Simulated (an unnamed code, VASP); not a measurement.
# AlAs: VASP beside the unnamed code

Aim: how closely do two programs agree when they are given the same cell, functional and k mesh? The cell is taken from a series of runs on this material, whose earlier steps may have relaxed, scaled, displaced or heated it; both programs get it as it stands.

Calculated with the unnamed code; plane waves, with VASP 6.6.1 beside it; LDA.

## 1. The starting structure

The structure is cubic, space group F-43m (No. 216). The conventional cell has a = 5.640 Å, b = 5.640 Å, c = 5.640 Å, α = 90.00°, β = 90.00°, γ = 90.00°. Nearest to Al lie 4 As at 2.44 Å. Nearest to As lie 4 Al at 2.44 Å. Farther neighbours are not listed.

## 2. The unnamed code: zone-centre phonons, LDA

The unnamed code runs on its default PAW (the set named soft_2) files.

Second derivatives magnify differences that forces hide, and they need a tight electronic threshold.

File input.yaml:

```yaml
crystal:
  lattice:
    - [0.0, 2.8201376056, 2.8201376056]
    - [2.8201376056, 0.0, 2.8201376056]
    - [2.8201376056, 2.8201376056, 0.0]
  atoms:
    - { symbol: Al, position: [0.0, 0.0, 0.0] }
    - { symbol: As, position: [0.25, 0.25, 0.25] }
kpoints:
  mp_grid: { grid: [4, 4, 4] }
hamiltonian:
  xc: lda
scf:
  occupations: { method: fixed }
output:
  eigenvalues: true
basis:
  ecutwfc: 260.0
phonons:
  method: dfpt
  dielectric: true
  rigid_motions: translations
```

Launch:

```
$ dft run input.yaml --threads 4 --pin off --max-ram 7168MiB --backend cpu --events-out ev --progress --plain --runs-dir out
```

Numbers of over 12 decimals in the logs are rounded to 6 here.

The program printed:

```text
Warning: basis.ecutwfc = 260 eV is below the records' recommended 420 eV, and the density's cutoff is lower with it unless basis.ecutrho_ratio is high enough to keep the records' density cutoff: compare with a run at a higher cutoff
Engine: dft, x86_64-unknown-linux-gnu
Pseudopotentials: kind: paw
Pseudopotential: Al, paw, valence charge 3, recommended cutoff 420 eV (normal), Al.paw
Pseudopotential: As, paw, valence charge 15, recommended cutoff 420 eV (normal), As.paw
Functional definition: SPW92
  exchange = slater_x
  correlation = pw_c
Crystal: 2 atoms, lattice volume = 44.858 Å³
Basis set: ecut = 260 eV, 411 PW (Γ), exchange–correlation on 48×48×48 points (8 copies of the dense FFT grid, shifted against one another)
Bands: 13, of which v1, the nominal top of the filled ones, is band 9 counted from 1 (8 counted from 0)
Symmetry: 24 space group operations
k-points: 18 of 64 (irreducible under 4 space group operations, time reversal used)
Non-local potential: Al, projectors of the file, l = 0: 2, l = 1: 2, l = 2: 1
Non-local potential: As, projectors of the file, l = 0: 2, l = 1: 2, l = 2: 3, l = 3: 1
PAW form: soft (Blöchl's): semilocal exchange-correlation on the pseudo side does not see the compensation charge
PAW frozen core: Al, regenerated for the run's functional, and the local potential with it (the file was generated under x = pbe(κ = 0.804, μ = 0.219515), c = pbe(β = 0.066725))
PAW frozen core: As, regenerated for the run's functional, and the local potential with it (the file was generated under x = pbe(κ = 0.804, μ = 0.219515), c = pbe(β = 0.066725))
PAW one-centre angular grid: Al, 110 points (default); XC on 64 Gauss nodes
PAW one-centre angular grid: As, 590 points (default); XC on 64 Gauss nodes
Initial density: superposition of atomic densities (neutral atoms: chi_scale 0, normalization atom), corrected by the library's trained network
Initial wavefunctions: pseudopotential atomic-orbital guess
Functional: x = slater, c = lda
SCF iter   1: F=—  HF=-5286.902388 eV  |F-HF|=—  |Δ(HF+E_count)|=         —  Δρ=3.78e-3  dr2=3.50e-3  ethr=1.77e-3  ⟨swp⟩=4.0  Hψ=1187  notcnv=0  defer=16
preconditioner: auto → none  [insulator: Δε(μ)=1.326 eV  Ē_g=9.872 eV  n_scr=14 (ndim 8)  ℏωp=15.7 eV  f_vac=0.005  ε∞_Penn≈3.5]
SCF iter   2: F=—  HF=-5286.862423 eV  |F-HF|=—  |Δ(HF+E_count)|=   4.00e-2  Δρ=2.71e-3  dr2=3.23e-3  ethr=1.95e-5  ⟨swp⟩=2.0  Hψ=582  notcnv=0  defer=30
SCF iter   3: F=—  HF=-5286.859914 eV  |F-HF|=—  |Δ(HF+E_count)|=   2.51e-3  Δρ=1.01e-3  dr2=3.85e-4  ethr=1.79e-5  ⟨swp⟩=2.0  Hψ=438  notcnv=0  defer=30
SCF iter   4: F=—  HF=-5286.859744 eV  |F-HF|=—  |Δ(HF+E_count)|=   1.70e-4  Δρ=3.01e-4  dr2=2.39e-5  ethr=2.14e-6  ⟨swp⟩=2.1  Hψ=434  notcnv=0  defer=28
SCF iter   5: F=—  HF=-5286.859737 eV  |F-HF|=—  |Δ(HF+E_count)|=   7.08e-6  Δρ=2.29e-5  dr2=1.43e-7  ethr=1.33e-7  ⟨swp⟩=2.1  Hψ=392  notcnv=0
SCF iter   6: F=—  HF=-5286.859734 eV  |F-HF|=—  |Δ(HF+E_count)|=   2.26e-6  Δρ=3.04e-6  dr2=1.84e-9  ethr=7.93e-10  ⟨swp⟩=2.0  Hψ=285  notcnv=0
SCF iter   7: F=-5286.859734 eV  HF=-5286.859734 eV  |F-HF|=7.28e-12  |Δ(HF+E_count)|=  2.00e-11  Δρ=1.32e-7  dr2=6.30e-12  ethr=1.00e-12  ⟨swp⟩=4.5  Hψ=1038  notcnv=0
SCF 1 converged in 7 iterations: F = -5286.859734 eV  dr2 = 6.30e-12
  greatest PAW one-centre occupation: 0.999 electrons in one spin orbital (limit 2), on the As atom at site 1 (counted from 0), in its partial waves of l = 2
NSCF: frozen V_eff on 1 k-points
DFPT response loops at Γ: preconditioner auto → none (the input reference at scf.mixing.eps_inf says where Resta's filter doesn't serve); β = 0.50; Broyden in place of MSR1
── the response to a field inside a basis, on 6×6×6 k-points: an SCF that follows is theirs, and a resumed run solves both again ──
Bands: 10, of which v1, the nominal top of the filled ones, is band 9 counted from 1 (8 counted from 0)
k-points: 28
Initial density: handed on by an earlier stage of this run
Initial wavefunctions: pseudopotential atomic-orbital guess (no wavefunctions were taken with the density)
Eigensolver: Dense (28 Hₖ)
SCF iter   1: F=—  HF=-5287.463345 eV  |F-HF|=—  |Δ(HF+E_count)|=         —  Δρ=2.80e-3  dr2=4.07e-3  ethr=1.00e-1
preconditioner: auto → none  [insulator: Δε(μ)=1.660 eV  Ē_g=7.661 eV  n_scr=14 (ndim 8)  ℏωp=15.7 eV  f_vac=0.004  ε∞_Penn≈5.2]
SCF iter   2: F=—  HF=-5287.429785 eV  |F-HF|=—  |Δ(HF+E_count)|=   3.36e-2  Δρ=2.25e-3  dr2=2.40e-3  ethr=2.26e-5
SCF iter   3: F=—  HF=-5287.428759 eV  |F-HF|=—  |Δ(HF+E_count)|=   1.03e-3  Δρ=1.04e-3  dr2=2.18e-4  ethr=1.34e-5
SCF iter   4: F=—  HF=-5287.428669 eV  |F-HF|=—  |Δ(HF+E_count)|=   9.01e-5  Δρ=3.71e-4  dr2=2.12e-5  ethr=1.21e-6
SCF iter   5: F=—  HF=-5287.428665 eV  |F-HF|=—  |Δ(HF+E_count)|=   4.02e-6  Δρ=2.41e-5  dr2=1.16e-7  ethr=1.18e-7
SCF iter   6: F=-5287.428664 eV  HF=-5287.428664 eV  |F-HF|=3.73e-11  |Δ(HF+E_count)|=   2.43e-8  Δρ=2.07e-6  dr2=1.08e-9  ethr=6.47e-10
SCF 1 converged in 6 iterations: F = -5287.428664 eV  dr2 = 1.08e-9
DFPT response loops at Γ: mixed as the last ones told, above
WARN: field response: ε∞ stands inside a basis, on 6×6×6 points; the force constants stand on the 4×4×4 k-mesh, whose period is 8.78 times the interband length at k = (0.0000, 0.0000, 0.0000), direct gap 1.893 eV, under 14: take them and everything formed from them as unconverged, and compare with a denser kpoints.mp_grid
SCF converged after 7 iterations
Free energy (F): -5286.859734 eV
Harris-Foulkes:  -5286.859734 eV  (|F-HF|=7.28e-12)
Internal energy: -5286.859734 eV  (E = F + TS)
E sigma→0 (E₀):  -5286.859734 eV
Fermi energy:    6.281083 eV
--- Per-component energies (eV) ---
  E_band       = -275.433238
  E_kinetic    = 127.926201
  E_local      = -2117.705026  (includes V_loc(G=0)·N_el)
  E_nonlocal   = -646.182277
  E_hartree    = 1132.329923
  E_xc         = -118.540874
  E_vxc        = -109.252382  (∫ρ·V_xc dr)
  E_paw        = -2205.182919  (= ΣΔE_a)
  E_vpaw       = 205.120589  (= ΣTr[D̂ρ^β])
  E_aug_tail   = -0.000087  (compensation charges beyond the density's cutoff)
  E_ewald      = -1461.635621
  E_core_change = 2.130947  (= ΣΔE_core)
  E_smearing   = -0.000000  (= −TS)
  E_closure    = 0.000000  (closes the sum)
  Σ components = -5286.859734   (vs F -5286.859734, Δ=0.00e0)
--- Band table (eV; the first three rows and the last of 18) ---
  k-point 0: bands = [... 5 lower, -5.7012, 6.2811, 6.2811, 6.2811, 8.1745, 10.6231, 10.6231, 10.6231]
  k-point 1: bands = [... 5 lower, -5.1171, 2.8311, 5.8026, 5.8026, 8.8019, 11.2172, 11.2172, 12.6643]
  k-point 2: bands = [... 5 lower, -4.2625, 0.6239, 5.4554, 5.4554, 8.3114, 10.9633, 10.9633, 13.8594]
  k-point 17: bands = [... 5 lower, -3.6698, 1.1286, 3.0499, 3.4134, 10.5276, 11.9192, 11.9610, 12.3302]
--- Phonons (Γ-DFPT): 2 representative perturbations + reference, on 18 of 64 k-points (Σ response iterations 6) ---
  k mesh reduced under 4 symmetry operations, with k and −k counted as one. Each operation leaves every solved perturbation unchanged. A smaller set is not considered because the run solves the response to a homogeneous field
  ASR residual: 8.046e-5 → 0.000e0 eV/Å²; symmetrization residual: 3.673e-7 eV/Å²
  ASR residual per site (eV/Å²): 1.67e-5 8.05e-5
  Γ frequencies (cm⁻¹): 0.00 0.00 0.00 360.13 360.13 360.13
  ε∞ (high-frequency dielectric tensor):
        9.480324    -0.000000    -0.000000
       -0.000000     9.480324     0.000000
       -0.000000     0.000000     9.480324
  ε⁰ (static dielectric tensor: ions relaxed, cell fixed):
       11.475869    -0.000000    -0.000000
       -0.000000    11.475869     0.000000
       -0.000000     0.000000    11.475869
  ε⁰ − ε∞ (ionic part):
        1.995546     0.000000     0.000000
        0.000000     1.995546     0.000000
        0.000000     0.000000     1.995546
  softest optical mode at Γ: 360.13 cm⁻¹; the repairs (sum rule, projections) moved no ω² at Γ by more than (0.56 cm⁻¹)²
  Born effective charges Z* (e; rows j = field, columns β = displacement):
    site 0:
         2.16341    0.00000    0.00000
         0.00000    2.16341    0.00000
         0.00000    0.00000    2.16341
    site 1:
        -2.16341   -0.00000   -0.00000
        -0.00000   -2.16341   -0.00000
        -0.00000   -0.00000   -2.16341
  Z* charge neutrality: 1.777e-3 e pre-enforcement
  solved inside a basis spanned on kpoints, on 6×6×6 k-points transformed towards the longest dipole: ε∞ is read to err by 3.9e-2, Z* by 1.8e-2 e (field_mesh: kpoints solves on kpoints); Z* is corrected for what the basis lacks
  optical modes at Γ without the LO–TO term, one row a degenerate level:
      ω (cm⁻¹)  modes    IR ((D/Å)²/amu)
        360.13      3            16.3296
  optical modes at Γ + LO–TO along q̂ = [1.0000, 0.0000, 0.0000]:
      ω (cm⁻¹)  modes    IR ((D/Å)²/amu)
        360.13      2            10.8864
        396.22      1             5.4432
  optical modes at Γ + LO–TO along q̂ = [0.0000, 1.0000, 0.0000]:
      ω (cm⁻¹)  modes    IR ((D/Å)²/amu)
        360.13      2            10.8864
        396.22      1             5.4432
  optical modes at Γ + LO–TO along q̂ = [0.0000, 0.0000, 1.0000]:
      ω (cm⁻¹)  modes    IR ((D/Å)²/amu)
        360.13      2            10.8864
        396.22      1             5.4432
```

It took 6.1 s on 4 threads of Intel Xeon Platinum 8488C (Sapphire Rapids), shared host; peak memory 0.55 GiB.

(Part 1 of 3 ends here.)

[Lines on the potential files, build, host, timing and source positions are cut from VASP's logs without a mark.]

[Logs are printed without paths, hosts, clocks, repeated set-up lines and the standing remarks that a program may print on its own settings, such as how far it seeks lower states.]

[Hosts, paths, dates, database ids (printed as entryN), source tags and the programs' standing remarks are cut or masked in the printed files.]

[VASP runs that did not converge can be left out without a line of their own.]
